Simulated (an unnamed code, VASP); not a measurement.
# BePd in two plane-wave programs

Aim: how closely do two programs agree when they are given the same cell, functional and k mesh? The cell is taken from a series of runs on this material, whose earlier steps may have relaxed, scaled, displaced or heated it; both programs get it as it stands.

Calculated with the unnamed code; plane waves, with VASP 6.6.1 beside it; BLYP with D3(BJ).

## 1. Set-up

It takes space group Pm-3m (No. 221, cubic). Conventional cell: a = 2.813 Å, b = 2.813 Å, c = 2.813 Å, α = 90.00°, β = 90.00°, γ = 90.00°. Nearest to Be lie 8 Pd at 2.44 Å. Nearest to Pd lie 8 Be at 2.44 Å. Farther neighbours are not listed.

As a file:

```xyz
2
Lattice="2.8130 0.0000 0.0000 0.0000 2.8130 0.0000 0.0000 0.0000 2.8130" Properties=species:S:1:pos:R:3 pbc="T T T"
Be    0.0000    0.0000    0.0000
Pd    1.4065    1.4065    1.4065
```

## 2. VASP: relaxation of cell and atoms, BLYP with D3(BJ)

The relaxed volume is the usual yardstick between codes: in a stiff, nearly cubic crystal its relative difference is about their pressure difference at one cell divided by the bulk modulus.

Lines of VASP's logs that name or quote its potential files are left out.

Input file INCAR:

```
PREC = Accurate
ENCUT = 600
EDIFF = 1E-6
ISMEAR = 0
SIGMA = 0.1
LREAL = False
LASPH = True
NELM = 100
ALGO = Fast
ISIF = 3
LWAVE = False
LCHARG = False
GGA = B5
ALDAX = 1.0
AGGAX = 1.0
AGGAC = 1.0
ALDAC = 0.0
IVDW = 12
VDW_S6 = 1.0
VDW_S8 = 2.6996
VDW_A1 = 0.4298
VDW_A2 = 4.2359
IBRION = 2
NSW = 80
EDIFFG = -0.005
```

Input file POSCAR:

```
BePd
1.0
    2.8130000000      0.0000000000      0.0000000000
    0.0000000000      2.8130000000      0.0000000000
    0.0000000000      0.0000000000      2.8130000000
Be Pd
1 1
Direct
    0.0000000000      0.0000000000      0.0000000000
    0.5000000000      0.5000000000      0.5000000000
```

Input file KPOINTS:

```
regular mesh
0
Gamma
  12 12 12
```

Potentials, in the order of the species: Be and Pd (PBE family, release 64).

Started as:

```
$ mpirun -np 1 vasp_std > vasp.out
```

Numbers of over 12 decimals in the logs are rounded to 6 here.

The program printed:

```text
[banner, memory and clock lines left out]
POSCAR found type information on POSCAR BePd
 POSCAR found :  2 types and       2 ions
|                                                                             |
|                                                                             |
|     You enforced a specific xc type in the INCAR file but a different       |
|     [... a line on the potential file left out ...]
|     I HOPE YOU KNOW WHAT YOU ARE DOING!                                     |
|                                                                             |

 LDA part: xc-table for (Slater(with rela. corr.)+VWN5), standard interpolation
 POSCAR, INCAR and KPOINTS ok, starting setup
 FFT: planning ... GRIDC
 FFT: planning ... GRID_SOFT
 FFT: planning ... GRID
 WAVECAR not read
 entering main loop
N       E                     dE             d eps       ncg     rms          rms(c)
DAV:   1     0.540618363625E+02    0.54062E+02   -0.71328E+03  1688   0.129E+03
DAV:   2    -0.833503673795E+01   -0.62397E+02   -0.59307E+02  1782   0.225E+02
DAV:   3    -0.934272235057E+01   -0.10077E+01   -0.10038E+01  1992   0.323E+01
DAV:   4    -0.935022464919E+01   -0.75023E-02   -0.75011E-02  1866   0.293E+00
DAV:   5    -0.935035925299E+01   -0.13460E-03   -0.13460E-03  1972   0.423E-01    0.974E+00
RMM:   6    -0.861672642995E+01    0.73363E+00   -0.28379E+00  1680   0.162E+01    0.306E+00
RMM:   7    -0.851488829794E+01    0.10184E+00   -0.22653E-01  1680   0.492E+00    0.175E+00
RMM:   8    -0.850166209487E+01    0.13226E-01   -0.43910E-03  1680   0.724E-01    0.477E-01
RMM:   9    -0.850092559715E+01    0.73650E-03   -0.11185E-03  1680   0.352E-01    0.109E-01
RMM:  10    -0.850086562032E+01    0.59977E-04   -0.20042E-04  1734   0.117E-01    0.247E-02
RMM:  11    -0.850086850641E+01   -0.28861E-05   -0.57302E-05  1785   0.599E-02    0.190E-02
RMM:  12    -0.850087307167E+01   -0.45653E-05   -0.23528E-05  1679   0.503E-02    0.382E-02
RMM:  13    -0.850086868685E+01    0.43848E-05   -0.12719E-05  1678   0.361E-02    0.656E-04
RMM:  14    -0.850086881354E+01   -0.12669E-06   -0.14549E-06  1183   0.885E-03
   1 F= -.10805218E+02 E0= -.10802977E+02  d E =-.108052E+02
[...]
2 F= -.10809905E+02 E0= -.10807350E+02  d E =-.468723E-02
[...]
3 F= -.10822222E+02 E0= -.10819783E+02  d E =-.170045E-01
[...]
4 F= -.10822220E+02 E0= -.10819777E+02  d E =-.170024E-01
       N       E                     dE             d eps       ncg     rms          rms(c)
DAV:   1    -0.842990483354E+01   -0.22405E-02   -0.19665E-03  1754   0.506E-01    0.790E-02
RMM:   2    -0.842979235534E+01    0.11248E-03   -0.41045E-04  1680   0.203E-01    0.258E-02
RMM:   3    -0.842977920305E+01    0.13152E-04   -0.27106E-05  1678   0.524E-02    0.814E-03
RMM:   4    -0.842977750221E+01    0.17008E-05   -0.21272E-06  1248   0.104E-02    0.116E-03
RMM:   5    -0.842977754105E+01   -0.38841E-07   -0.10840E-07   789   0.316E-03
   5 F= -.10822222E+02 E0= -.10819783E+02  d E =-.115470E-05
[... lines that VASP prints between these steps are left out, but for these:]
 ZBRENT: interpolating
 ZBRENT: accuracy reached
 reached required accuracy - stopping structural energy minimisation
```

OUTCAR, selected parts (step 2):

```text
 ion  position               nearest neighbor table
   1  0.000  0.000  0.000-   2 2.44   2 2.44   2 2.44   2 2.44   2 2.44   2 2.44   2 2.44   2 2.44

   2  0.500  0.500  0.500-   1 2.44   1 2.44   1 2.44   1 2.44   1 2.44   1 2.44   1 2.44   1 2.44

----------------------------------------------------------------------------------------

  volume of cell :      22.2592

  direct lattice vectors                    reciprocal lattice vectors
     2.813000000  0.000000000  0.000000000     0.355492357  0.000000000  0.000000000
     0.000000000  2.813000000  0.000000000     0.000000000  0.355492357  0.000000000
     0.000000000  0.000000000  2.813000000     0.000000000  0.000000000  0.355492357

 Following reciprocal coordinates:
            Coordinates               Weight
  0.000000  0.000000  0.000000      1.000000
  0.083333  0.000000  0.000000      6.000000
  0.166667  0.000000  0.000000      6.000000
  0.250000  0.000000  0.000000      6.000000
  0.333333  0.000000  0.000000      6.000000
  0.416667  0.000000  0.000000      6.000000
  0.500000  0.000000  0.000000      3.000000
  0.083333  0.083333  0.000000     12.000000
  0.166667  0.083333  0.000000     24.000000
  0.250000  0.083333  0.000000     24.000000
  0.333333  0.083333  0.000000     24.000000
  0.416667  0.083333  0.000000     24.000000
  0.500000  0.083333  0.000000     12.000000
  0.166667  0.166667  0.000000     12.000000
[...]
8      20.7145      0.00000
      9      20.7145      0.00000
     10      22.9016      0.00000

 k-point     7 :       0.5000    0.0000    0.0000
  band No.  band energies     occupation
      1       3.7686      2.00000
      2       5.6415      2.00000
      3       6.2940      2.00000
      4       6.8965      2.00000
      5       6.8965      2.00000
      6       8.6871      2.00000
      7      10.9972      1.34823
      8      21.2801      0.00000
      9      21.2801      0.00000
     10      22.7215      0.00000

 k-point     8 :       0.0833    0.0833    0.0000
  band No.  band energies     occupation
      1       1.4315      2.00000
      2       5.2283      2.00000
      3       5.2747      2.00000
      4       8.2516      2.00000
      5       8.3579      2.00000
      6       8.4597      2.00000
      7      15.8801      0.00000
      8      16.3366      0.00000
      9      16.8594      0.00000
     10      25.7389      0.00000

 k-point     9 :       0.1667    0.0833    0.0000
  band No.  band energies     occupation
      1       1.8213      2.00000
      2       5.3232      2.00000
      3       5.4801      2.00000
      4       7.8962      2.00000
      5       8.0464      2.00000
      6       8.4628      2.00000
      7      14.8413      0.00000
      8      16.8922      0.00000
      9      17.5454      0.00000
     10      25.2720      0.00000

 [... further k-points ...]

------------------------ aborting loop because EDIFF is reached ----------------------------------------

 Edisp (eV)   -2.39244

 E8    (eV) :    -1.7062

  FORCE on cell =-STRESS in cart. coord.  units (eV):
  Direction    XX          YY          ZZ          XY          YZ          ZX
  --------------------------------------------------------------------------------------
  augment    74.15768    74.15768    74.15768    -0.00000     0.00000    -0.00000
  -------------------------------------------------------------------------------------
  Total      -0.00907    -0.00907    -0.00907    -0.00000     0.00000    -0.00000
  in kB      -0.67676    -0.67676    -0.67676    -0.00000     0.00000    -0.00000
  external pressure =       -0.68 kB  Pullay stress =        0.00 kB

 VOLUME and BASIS-vectors are now :
 -----------------------------------------------------------------------------
  energy-cutoff  :      600.00
  volume of cell :       21.47
      direct lattice vectors                 reciprocal lattice vectors
     2.779236969  0.000000000 -0.000000000     0.359810988 -0.000000000  0.000000000
     0.000000000  2.779236969  0.000000000    -0.000000000  0.359810988 -0.000000000
    -0.000000000  0.000000000  2.779236969     0.000000000 -0.000000000  0.359810988

 POSITION                                       TOTAL-FORCE (eV/Angst)
 -----------------------------------------------------------------------------------
      0.00000      2.77924      0.00000         0.000000     -0.000000      0.000000
      1.38962      1.38962      1.38962        -0.000000      0.000000      0.000000
 -----------------------------------------------------------------------------------
    total drift:                                0.000000     -0.000000     -0.000000

  FREE ENERGIE OF THE ION-ELECTRON SYSTEM (eV)
  ---------------------------------------------------
  free  energy   TOTEN  =       -10.8222216070 eV

  energy  without entropy=      -10.8173440650  energy(sigma->0) =      -10.81978284

 reached required accuracy - stopping structural energy minimisation

[... 15 further parts left out ...]
```

## 3. The unnamed code: relaxation of cell and atoms, BLYP with D3(BJ)

The unnamed code runs on its default PAW (the set named soft_2) files.

The same cell, functional (in two slightly different forms), mesh and smearing now go to the unnamed code, which takes its cutoff from its data sets.

Input file input.yaml:

```yaml
crystal:
  lattice:
    - [2.813, 0.0, 0.0]
    - [0.0, 2.813, 0.0]
    - [0.0, 0.0, 2.813]
  atoms:
    - { symbol: Be, position: [0.0, 0.0, 0.0] }
    - { symbol: Pd, position: [0.5, 0.5, 0.5] }
kpoints:
  mp_grid: { grid: [12, 12, 12] }
hamiltonian:
  xc: blyp
  dispersion: d3bj
scf:
  occupations: { method: gaussian, width: 0.1 }
output:
  forces: true
  stress: true
  eigenvalues: true
relax:
  adjacent_minimum: "off"
  f_tol: 0.005
  max_steps: 60
  cell: { stress_tol: 0.03 }
```

Started as:

```
$ dft run input.yaml --threads 4 --pin off --max-ram 8192MiB --backend cpu --events-out ev --progress --plain --runs-dir out
```

The program printed:

```text
Engine: dft, aarch64-unknown-linux-gnu
Pseudopotentials: kind: paw
Pseudopotential: Be, paw, valence charge 2, recommended cutoff 420 eV (normal), Be.paw
Pseudopotential: Pd, paw, valence charge 18, recommended cutoff 420 eV (normal), Pd.paw
Functional definition: BLYP
  parameter beta = 0.0042
  parameter a = 0.04918
  parameter b = 0.132
  parameter c = 0.2533
  parameter d = 0.349
  exchange = b88_x(beta = beta)
  correlation = lyp_c(a = a, b = b, c = c, d = d)
Crystal: 2 atoms, lattice volume = 22.259 Å³
Basis set: ecut = 420 eV, 461 PW (Γ), exchange–correlation on 40×40×40 points (8 copies of the dense FFT grid, shifted against one another)
Bands: 14, of which v1, the nominal top of the filled ones, is band 10 counted from 1 (9 counted from 0)
Symmetry: 48 space group operations
Space group: Pm-3m (ITA 221), of the structure as read, at distance tolerance 2.8e-5 Å
k-points: 84 of 1728
Non-local potential: Be, projectors of the file, l = 0: 2, l = 1: 2, l = 2: 1
Non-local potential: Pd, projectors of the file, l = 0: 2, l = 1: 2, l = 2: 2, l = 3: 1
PAW form: soft (Blöchl's): semilocal exchange-correlation on the pseudo side does not see the compensation charge
PAW frozen core: Be, regenerated for the run's functional, and the local potential with it (the file was generated under x = pbe(κ = 0.804, μ = 0.219515), c = pbe(β = 0.066725))
PAW frozen core: Pd, regenerated for the run's functional, and the local potential with it (the file was generated under x = pbe(κ = 0.804, μ = 0.219515), c = pbe(β = 0.066725))
PAW one-centre angular grid: Be, 110 points (default); XC on 64 Gauss nodes
PAW one-centre angular grid: Pd, 590 points (default); XC on 64 Gauss nodes
Initial density: superposition of atomic densities (neutral atoms: chi_scale 0, normalization atom), corrected by the library's trained network
Initial wavefunctions: pseudopotential atomic-orbital guess
Functional: x = b88, c = lyp
SCF iter   1: F=—  HF=-7083.802852 eV  |F-HF|=—  |Δ(HF+E_count)|=         —  Δρ=1.25e-2  dr2=3.89e-2  ethr=1.77e-3  ⟨swp⟩=5.0  Hψ=6696  notcnv=0
preconditioner: auto → none  [metal: Δε(μ)=0.024 eV  Ē_g=10.850 eV  σ=0.100 eV  W_gap=0.13  n_scr=6 (ndim 8)  ℏωp=27.3 eV  f_vac=0.000  D(μ)=0.75/eV (n_scr^D=6)  sad-step TF]
SCF iter   2: F=—  HF=-7083.798342 eV  |F-HF|=—  |Δ(HF+E_count)|=   4.51e-3  Δρ=6.89e-3  dr2=1.31e-2  ethr=1.94e-4  ⟨swp⟩=1.0  Hψ=1848  notcnv=0
SCF iter   3: F=—  HF=-7083.796320 eV  |F-HF|=—  |Δ(HF+E_count)|=   2.02e-3  Δρ=1.13e-3  dr2=3.46e-4  ethr=6.53e-5  ⟨swp⟩=1.4  Hψ=1299  notcnv=0
SCF iter   4: F=—  HF=-7083.796260 eV  |F-HF|=—  |Δ(HF+E_count)|=   6.00e-5  Δρ=1.65e-4  dr2=9.83e-7  ethr=1.73e-6  ⟨swp⟩=2.4  Hψ=1616  notcnv=0
SCF iter   5: F=—  HF=-7083.796225 eV  |F-HF|=—  |Δ(HF+E_count)|=   3.48e-5  Δρ=1.12e-5  dr2=2.09e-8  ethr=4.91e-9  ⟨swp⟩=2.2  Hψ=1761  notcnv=0
SCF iter   6: F=-7083.796225 eV  HF=-7083.796225 eV  |F-HF|=2.26e-10  |Δ(HF+E_count)|=   1.51e-9  Δρ=1.24e-6  dr2=4.24e-10  ethr=1.04e-10  ⟨swp⟩=2.4  Hψ=3834  notcnv=0
SCF 1 converged in 6 iterations: F = -7083.796225 eV  dr2 = 4.24e-10
  greatest PAW one-centre occupation: 0.998 electrons in one spin orbital (limit 2), on the Pd atom at site 1 (counted from 0), in its partial waves of l = 0
relax step   1: F+E_penalty+E_count = -7083.79622544 eV  Δ(F+E_penalty+E_count) = +0.000e0 eV  max|allowed force component| = 3.205e-30 eV/Å  Δτ_max = 0.0000 Å  P = -7.066 GPa  Ω = 22.259 Å³  (6 SCF iters, dr2 threshold 1.00e-7 eV, accepted)
[...]
relax step   2: F+E_penalty+E_count = -7083.81585726 eV  Δ(F+E_penalty+E_count) = -1.963e-2 eV  max|allowed force component| = 3.172e-30 eV/Å  Δτ_max = 0.0000 Å  P = +1.205 GPa  Ω = 21.265 Å³  energy of the carried Pulay correction = +3.292e-4 eV  (6 SCF iters, dr2 threshold 2.00e-7 eV, accepted)
[...]
relax step   3: F+E_penalty+E_count = -7083.81629229 eV  Δ(F+E_penalty+E_count) = -4.350e-4 eV  max|allowed force component| = 3.172e-30 eV/Å  Δτ_max = 0.0000 Å  P = -0.088 GPa  Ω = 21.404 Å³  energy of the carried Pulay correction = +2.822e-4 eV  (6 SCF iters, dr2 threshold 2.00e-7 eV, accepted)
[...]
relax step   4: F+E_penalty+E_count = -7083.81629813 eV  Δ(F+E_penalty+E_count) = -5.847e-6 eV  max|allowed force component| = 1.939e-29 eV/Å  Δτ_max = 0.0000 Å  P = -0.001 GPa  Ω = 21.395 Å³  energy of the carried Pulay correction = +2.854e-4 eV  (6 SCF iters, dr2 threshold 1.93e-8 eV, accepted)
[...]
relax step   5: F+E_penalty+E_count = -7083.81600095 eV  Δ(F+E_penalty+E_count) = +2.972e-4 eV  max|allowed force component| = 8.710e-30 eV/Å  Δτ_max = 0.0000 Å  P = +0.005 GPa  Ω = 21.395 Å³  stress off target by 4.68e-3 GPa  SCF on the basis re-selected at this cell (its energy is not comparable with the rows above)  (6 SCF iters)
basis re-selected at this cell: Δ(F+E_penalty+E_count) = +2.972e-4 eV, ΔP = +0.006 GPa vs the last step (what re-selecting the basis moved, of the pressure what is left beyond the Pulay correction that the steps carried, after the strain that the cell walked since its last selection, with what the two solves' SCF thresholds leave and, on support functions, any second-order correction that the steps lacked; it is no m [...]
SCF converged after 6 iterations
Free energy (F): -7083.816001 eV
Harris-Foulkes:  -7083.816001 eV  (|F-HF|=0.00e0)
Internal energy: -7083.811084 eV  (E = F + TS)
E sigma→0 (E₀):  -7083.813543 eV
Entropy (-TS):   -0.004917 eV (-2.458 meV/atom)
Fermi energy:    18.349935 eV
--- Per-component energies (eV) ---
  E_band       = -165.306341
  E_kinetic    = 537.229852
  E_local      = -2155.947675  (includes V_loc(G=0)·N_el)
  E_nonlocal   = 218.805789
  E_hartree    = 896.475443
  E_xc         = -186.544438
  E_vxc        = -229.950867  (∫ρ·V_xc dr)
  E_paw        = -3828.166477  (= ΣΔE_a)
  E_vpaw       = -328.394501  (= ΣTr[D̂ρ^β])
  E_aug_tail   = 0.000175  (compensation charges beyond the density's cutoff)
  E_ewald      = -2563.349398
  E_disp       = -2.401109  (pairwise vdW)
  E_core_change = 0.086753  (= ΣΔE_core)
  E_smearing   = -0.004917  (= −TS)
  E_closure    = 0.000000  (closes the sum)
  Σ components = -7083.816001   (vs F -7083.816001, Δ=0.00e0)
--- Forces (eV/Å), atoms counted from 1 ---
  atom   1  Be     0.00000000    -0.00000000    -0.00000000
  atom   2  Pd    -0.00000000     0.00000000     0.00000000
  max |Σ_I F_I| component: 1.62e-29 eV/Å
--- Stress (GPa, compression-positive) ---
        0.004676       0.000000       0.000000
        0.000000       0.004676      -0.000000
        0.000000      -0.000000       0.004676
  P = ⅓ Tr σ = 0.0047 GPa (0.047 kbar)
--- Band table (eV; the first three rows and the last of 84) ---
  k-point 0: bands = [... 6 lower, 12.4504, 15.8515, 15.8515, 15.8515, 23.6757, 23.6757, 23.6757, 33.1961]
  k-point 1: bands = [... 6 lower, 12.5259, 15.7101, 15.7101, 15.8615, 23.1851, 23.9402, 23.9402, 32.9359]
  k-point 2: bands = [... 6 lower, 12.7383, 15.3556, 15.3556, 15.8889, 22.0291, 24.6643, 24.6643, 32.2721]
  k-point 83: bands = [... 6 lower, 11.6042, 17.0592, 17.0592, 23.1516, 24.1652, 24.1652, 24.1652, 25.2770]
--- Relaxed structure (4 steps of the walk, 4 accepted, 1 SCFs on fresh bases) ---
  F+E_penalty+E_count = -7083.81600095 eV   max|allowed force component| = 8.710e-30 eV/Å   (the final SCF, on the basis selected at the relaxed cell)
  cell:  # Å, volume = 21.3946 Å³
    - [2.776098, 0, 0]
    - [0, 2.776098, 0.0]
    - [0, 0.0, 2.776098]
  atoms:
    - { symbol: Be, position: [0, 0, 0] }
    - { symbol: Pd, position: [0.500000, 0.500000, 0.500000] }
```

It took 2.1 s on 4 threads of Arm Neoverse V2, shared host; peak memory 0.31 GiB.

In the SCF lines HF is the Harris–Foulkes energy and dr2 the Hartree energy of the density residual, in eV; the loop may stop once dr2 is under the threshold and the program's other checks hold. Hψ counts applications of the Hamiltonian.

## 4. Side by side

Known differences besides the potentials themselves: the data sets hold 20 valence electrons in the unnamed code (on its default PAW (the set named soft_2) files) and 12 in VASP; the cutoff is 420 eV in the unnamed code and 600 eV in VASP; the unnamed code makes its cores anew for this functional, VASP keeps those of its PBE data sets; VASP's log shows a relativistic correction to its local exchange, the unnamed code's none; the unnamed code adds a Pulay correction to the stress that steers its cell, VASP none. Total energies have different zeros and are not compared.

Both answers:

```tsv
quantity	unnamed code	VASP	difference
volume (Å³)	21.39	21.47	-0.34 %
edge a after relaxation, in the typed setting (Å)	2.776	2.779	-0.11 %
```

## 5. Outcome

```yaml
difference_in_volume_relaxation_of_cell_and_atoms_blyp_with_d3_bj: -0.34 %
```

The difference in volume is -0.34 % (relaxation of cell and atoms, BLYP with D3(BJ)), within the 1.2 % picked in this series as the mark of a large difference, as far as the stopping tolerances let one tell. The data sets hold unlike numbers of valence electrons (20 in the unnamed code and 12 in VASP), so part of the differences may come from the potentials. How closely two codes agree says nothing of how well the functional describes the real material.

[Lines on the potential files, build, host, timing and source positions are cut from VASP's logs without a mark.]

[Logs are printed without paths, hosts, clocks, repeated set-up lines and the standing remarks that a program may print on its own settings, such as how far it seeks lower states.]

[Hosts, paths, dates, database ids (printed as entryN), source tags and the programs' standing remarks are cut or masked in the printed files.]

[VASP runs that did not converge can be left out without a line of their own.]
